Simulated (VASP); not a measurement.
# TlBr (Pm-3m) in VASP: single point with PBEsol

Aim: the single point of TlBr with PBEsol.

Everything below comes from runs of VASP 6.6.1. Logs are shortened: lines on timing, memory, paths and dates and some standing lists are left out, and cuts for length are marked.

### Step 1. The cell of the first run

The structure is cubic, space group Pm-3m (No. 221). The conventional cell has a = 3.915 Å, b = 3.915 Å, c = 3.915 Å, α = 90.00°, β = 90.00°, γ = 90.00°. Tl (site symmetry m-3m) has 8 Br at 3.39 Å and 6 Tl at 3.92 Å within 4.5 Å. Within 4.5 Å of Br (site symmetry m-3m) lie 8 Tl at 3.39 Å and 6 Br at 3.92 Å.

### Step 2. Single point, PBEsol

File INCAR:

```
  PREC = Accurate
  ENCUT = 500
  EDIFF = 1E-6
  ISMEAR = 0
  SIGMA = 0.01
  LREAL = F
  LASPH = T
  NELM = 120
  ALGO = Normal
  ISIF = 2
  LWAVE = F
  LCHARG = T
  GGA = PS
  LELF = T
  LVHAR = T
  NBANDS = 17
  GGA_COMPAT = F
```

File KPOINTS:

```
regular mesh
0
Gamma
  6 6 6
```

File POSCAR:

```
TlBr
1.0
    3.9150031928      0.0000000000      0.0000000000
    0.0000000000      3.9150031928      0.0000000000
    0.0000000000      0.0000000000      3.9150031928
Tl Br
1 1
Direct
    0.0000000000      0.0000000000      0.0000000000
    0.5000000000      0.5000000000      0.5000000000
```

Potentials or basis: VASP PAW PBE potentials, release 64 (Tl_d, Br).

The run is started by

```sh
$ cat potpaw_PBE.64/Tl_d/POTCAR potpaw_PBE.64/Br/POTCAR > POTCAR
$ mpirun -np 1 vasp_std > vasp.out
```

OUTCAR:

```text
PREC = Accurate
   ENCUT = 500
   EDIFF = 1E-6
   ISMEAR = 0
   LREAL = F
   LASPH = T
   NELM = 120
   ISIF = 2
   GGA = PS

 ion  position               nearest neighbor table
   1  0.000  0.000  0.000-   2 3.39   2 3.39   2 3.39   2 3.39   2 3.39   2 3.39   2 3.39   2 3.39

   2  0.500  0.500  0.500-   1 3.39   1 3.39   1 3.39   1 3.39   1 3.39   1 3.39   1 3.39   1 3.39

  LATTYP: Found a simple cubic cell.
 ALAT       =     3.9150031928

  Lattice vectors:

 A1 = (   3.9150031928,   0.0000000000,   0.0000000000)
 A2 = (   0.0000000000,   3.9150031928,   0.0000000000)
 A3 = (   0.0000000000,   0.0000000000,   3.9150031928)

Analysis of symmetry for initial positions (statically):
=====================================================================
 Subroutine PRICEL returns:
 Original cell was already a primitive cell.

 Routine SETGRP: Setting up the symmetry group for a
 simple cubic supercell.

 Subroutine GETGRP returns: Found 48 space group operations
 (whereof 48 operations were pure point group operations)
 out of a pool of 48 trial point group operations.

The static configuration has the point symmetry O_h .

Analysis of symmetry for dynamics (positions and initial velocities):
=====================================================================
 Subroutine PRICEL returns:
 Original cell was already a primitive cell.

 Routine SETGRP: Setting up the symmetry group for a
 simple cubic supercell.

 Subroutine GETGRP returns: Found 48 space group operations
 (whereof 48 operations were pure point group operations)
 out of a pool of 48 trial point group operations.

The dynamic configuration has the point symmetry O_h .

 Subroutine INISYM returns: Found 48 space group operations
 (whereof 48 operations are pure point group operations),
 and found     1 'primitive' translations

----------------------------------------------------------------------------------------

                                     Primitive cell

  volume of cell :      60.0062

  direct lattice vectors                    reciprocal lattice vectors
     3.915003193  0.000000000  0.000000000     0.255427633  0.000000000  0.000000000
     0.000000000  3.915003193  0.000000000     0.000000000  0.255427633  0.000000000
     0.000000000  0.000000000  3.915003193     0.000000000  0.000000000  0.255427633

  length of vectors
     3.915003193  3.915003193  3.915003193     0.255427633  0.255427633  0.255427633

  position of ions in fractional coordinates (direct lattice)
     0.000000000  0.000000000  0.000000000
     0.500000000  0.500000000  0.500000000

  ion indices of the primitive-cell ions
   primitive index   ion index
                 1           1
                 2           2

----------------------------------------------------------------------------------------

 KPOINTS: regular mesh

Automatic generation of k-mesh.
 Grid dimensions read from file:
 generate k-points for:    6    6    6

 Generating k-lattice:

  Cartesian coordinates                     Fractional coordinates (reciprocal lattice)
     0.042571272  0.000000000  0.000000000     0.166666667  0.000000000  0.000000000
     0.000000000  0.042571272  0.000000000     0.000000000  0.166666667  0.000000000
     0.000000000  0.000000000  0.042571272     0.000000000  0.000000000  0.166666667

  Length of vectors
     0.042571272  0.042571272  0.042571272

  Shift w.r.t. Gamma in fractional coordinates (k-lattice)
     0.000000000  0.000000000  0.000000000

 Subroutine IBZKPT returns following result:
 ===========================================

 Found     20 irreducible k-points:

 Following reciprocal coordinates:
            Coordinates               Weight
  0.000000  0.000000  0.000000      1.000000
  0.166667  0.000000  0.000000      6.000000
  0.333333  0.000000  0.000000      6.000000
  0.500000  0.000000  0.000000      3.000000
  0.166667  0.166667  0.000000     12.000000
  0.333333  0.166667  0.000000     24.000000
[... 12 lines left out ...]
  0.500000  0.500000  0.333333      6.000000
  0.500000  0.500000  0.500000      1.000000
   k-points           NKPTS =     20   k-points in BZ     NKDIM =     20   number of bands    NBANDS=     17
   number of dos      NEDOS =    301   number of ions     NIONS =      2
   total plane-waves  NPLWV =  27000
   dimension x,y,z NGX =    30 NGY =   30 NGZ =   30
   dimension x,y,z NGXF=    60 NGYF=   60 NGZF=   60
   ions per type =               1   1
   NGX,Y,Z   is equivalent  to a cutoff of  12.74, 12.74, 12.74 a.u.
   NGXF,Y,Z  is equivalent  to a cutoff of  25.48, 25.48, 25.48 a.u.
 SYSTEM =  unknown system
   PREC   = accura    normal or accurate (medium, high low for compatibility)
   ISTART =      0    job   : 0-new  1-cont  2-samecut
   ICHARG =      2    charge: 1-file 2-atom 10-const
   ISPIN  =      1    spin polarized calculation?
   LNONCOLLINEAR =      F non collinear calculations
   LSORBIT =      F    spin-orbit coupling
   LASPH  =      T    aspherical Exc in radial PAW
   ENCUT  =  500.0 eV  36.75 Ry    6.06 a.u.   7.14  7.14  7.14*2*pi/ulx,y,z
   NELM   =    120;   NELMIN=  2; NELMDL= -5     # of ELM steps
   EDIFF  = 0.1E-05   stopping-criterion for ELM
   LREAL  =      F    real-space projection
[... 7 lines left out ...]
   TEBEG  =    0.0;   TEEND  =   0.0 temperature during run
   PSTRESS=    0.0 pullay stress
   NELECT =      20.0000    total number of electrons
   NUPDOWN=      -1.0000    fix difference up-down
   EMIN   =  10.00;   EMAX   =-10.00  energy-range for DOS
   EFERMI =   0.00;   METHOD = LEGACY
   ISMEAR =     0;   SIGMA  =   0.01  broadening in eV -4-tet -1-fermi 0-gaus
   EFERMI_NEDOS =   21; number of points for ismear=-14 and -15
   IALGO  =     38    algorithm
   IMIX   =      4    mixing-type and parameters
     AMIX     =   0.40;   BMIX     =  1.00
     AMIX_MAG =   1.60;   BMIX_MAG =  1.00
  volume/ion in A,a.u.               =      30.00       202.47
  Fermi-wavevector in a.u.,A,eV,Ry     =   1.135061  2.144955 17.529263  1.288365
  Thomas-Fermi vector in A             =   2.271766
   LORBIT       =      0    0 simple, 1 ext, 2 COOP (PROOUT), +10 PAW based schemes
   GGA     = PS    functional components
   LHFCALC =     F    Hartree Fock is set to
   AEXX    =    0.0000 exact exchange contribution
   IVDW    =     0    specifies the selected vdW correction
   LEPSILON=     F    determine dielectric tensor
   LRPA    =     F    only Hartree local field effects (RPA)
 non-spin polarized calculation
 Gauss-broadening in eV      SIGMA  =   0.01
  energy-cutoff  :      500.00
  volume of cell :       60.01
 maximum number of plane-waves:      1568
 NGX is ok and might be reduce to    30
   NGX = 15   NGY = 15   NGZ = 15

 number of electron      19.9999996 magnetization

 Free energy of the ion-electron system (eV)
  ---------------------------------------------------
  ext. energy  EPLUGINS =         0.00000000
  ---------------------------------------------------
  free energy    TOTEN  =        -6.03071328 eV

  energy without entropy =       -6.03071328  energy(sigma->0) =       -6.03071328

 E-fermi :   2.9331     XC(G=0):  -9.4188

 val. band max:        2.8018257159   @ k =   0.5000   0.0000   0.0000
 cond. band min:       4.3942850986   @ k =   0.5000   0.0000   0.0000
 fundamental gap:      1.5924593827
 Fermi energy:         2.9330758457

 k-point     1 :       0.0000    0.0000    0.0000
  band No.  band energies     occupation
      1     -11.2646      2.00000
      2      -7.3746      2.00000
      3      -7.3746      2.00000
      4      -7.1675      2.00000
      5      -7.1675      2.00000
      6      -7.1675      2.00000
[... 9 lines left out ...]
     16      14.2694      0.00000
     17      16.2673      0.00000

 k-point     2 :       0.1667    0.0000    0.0000
  band No.  band energies     occupation
      1     -11.1977      2.00000
      2      -7.3713      2.00000
      3      -7.3362      2.00000
      4      -7.1864      2.00000
      5      -7.1864      2.00000
      6      -7.1658      2.00000
[... 9 lines left out ...]
     16      15.6624      0.00000
     17      15.7750      0.00000

 k-point     3 :       0.3333    0.0000    0.0000
  band No.  band energies     occupation
      1     -11.0562      2.00000
      2      -7.3646      2.00000
      3      -7.2632      2.00000
      4      -7.2238      2.00000
      5      -7.2238      2.00000
      6      -7.1625      2.00000
[... 9 lines left out ...]
     16      13.9126      0.00000
     17      16.2934      0.00000

 k-point     4 :       0.5000    0.0000    0.0000
  band No.  band energies     occupation
      1     -10.9810      2.00000
      2      -7.3613      2.00000
      3      -7.2423      2.00000
      4      -7.2423      2.00000
      5      -7.2292      2.00000
      6      -7.1608      2.00000
[... 9 lines left out ...]
     16      16.1815      0.00000
     17      16.3010      0.00000

 k-point     5 :       0.1667    0.1667    0.0000
  band No.  band energies     occupation
      1     -11.1383      2.00000
      2      -7.3513      2.00000
      3      -7.3128      2.00000
      4      -7.1981      2.00000
      5      -7.1869      2.00000
      6      -7.1807      2.00000
[... 9 lines left out ...]
     16      14.1293      0.00000
     17      14.7767      0.00000

 k-point     6 :       0.3333    0.1667    0.0000
  band No.  band energies     occupation
      1     -11.0139      2.00000
      2      -7.3389      2.00000
      3      -7.2418      2.00000
      4      -7.2195      2.00000
      5      -7.2179      2.00000
      6      -7.1783      2.00000
[... 9 lines left out ...]
     16      14.3741      0.00000
     17      14.5588      0.00000
[... 201 lines left out ...]
 k-point    17 :       0.3333    0.3333    0.3333
  band No.  band energies     occupation
      1     -10.7862      2.00000
      2      -7.2873      2.00000
      3      -7.2873      2.00000
      4      -7.2078      2.00000
      5      -7.1701      2.00000
      6      -7.1701      2.00000
[... 9 lines left out ...]
     16      13.8167      0.00000
     17      18.0183      0.00000

 k-point    18 :       0.5000    0.3333    0.3333
  band No.  band energies     occupation
      1     -10.7367      2.00000
      2      -7.3126      2.00000
      3      -7.2840      2.00000
      4      -7.2395      2.00000
      5      -7.1684      2.00000
      6      -7.1247      2.00000
[... 9 lines left out ...]
     16      14.6937      0.00000
     17      18.9024      0.00000

 k-point    19 :       0.5000    0.5000    0.3333
  band No.  band energies     occupation
      1     -10.6851      2.00000
      2      -7.3088      2.00000
      3      -7.3088      2.00000
      4      -7.2913      2.00000
      5      -7.1459      2.00000
      6      -7.0990      2.00000
[... 9 lines left out ...]
     16      15.2232      0.00000
     17      19.4218      0.00000

 k-point    20 :       0.5000    0.5000    0.5000
  band No.  band energies     occupation
      1     -10.6262      2.00000
      2      -7.3371      2.00000
      3      -7.3371      2.00000
      4      -7.3371      2.00000
      5      -7.0982      2.00000
      6      -7.0982      2.00000
[... 9 lines left out ...]
     16      15.7525      0.00000
     17      19.5915      0.00000

------------------------ aborting loop because EDIFF is reached ----------------------------------------

  FORCE on cell =-STRESS in cart. coord.  units (eV):
  Direction    XX          YY          ZZ          XY          YZ          ZX
  --------------------------------------------------------------------------------------
  -------------------------------------------------------------------------------------
  Total       -0.0088214     -0.0088214     -0.0088214      0.0000000      0.0000000      0.0000000
  in kB       -0.2355336     -0.2355336     -0.2355336      0.0000000      0.0000000      0.0000000
  external PRESSURE =      -0.2355336 kB  Pullay stress =       0.0000000 kB

 VOLUME and BASIS-vectors are now :
 -----------------------------------------------------------------------------
  energy-cutoff  :      500.00
  volume of cell :       60.01
      direct lattice vectors                 reciprocal lattice vectors
     3.915003193  0.000000000  0.000000000     0.255427633  0.000000000  0.000000000
     0.000000000  3.915003193  0.000000000     0.000000000  0.255427633  0.000000000
     0.000000000  0.000000000  3.915003193     0.000000000  0.000000000  0.255427633

 POSITION                                       TOTAL-FORCE (eV/Angst)
 -----------------------------------------------------------------------------------
      0.00000      0.00000      0.00000         0.000000      0.000000      0.000000
      1.95750      1.95750      1.95750         0.000000      0.000000      0.000000
 -----------------------------------------------------------------------------------
    total drift:                                0.000000     -0.000000     -0.000000

  FREE ENERGIE OF THE ION-ELECTRON SYSTEM (eV)
  ---------------------------------------------------
  free  energy   TOTEN  =        -6.0307132773 eV

  energy  without entropy=       -6.0307132773  energy(sigma->0) =       -6.03071328
```

It took 12 s on 1 thread of Intel Xeon Platinum 8559C (Emerald Rapids), shared host; peak memory 0.17 GiB.

What came out:

```
Free energy            : -6.0307 eV
Pressure               : 0.0 GPa
Band gap on the k mesh : 1.59 eV
```

Caveat: the PAW data sets were made with another functional, which shifts forces and pressure a little; spin-orbit coupling is left out, which moves the levels of the heavy elements. A k mesh can miss the band edges.
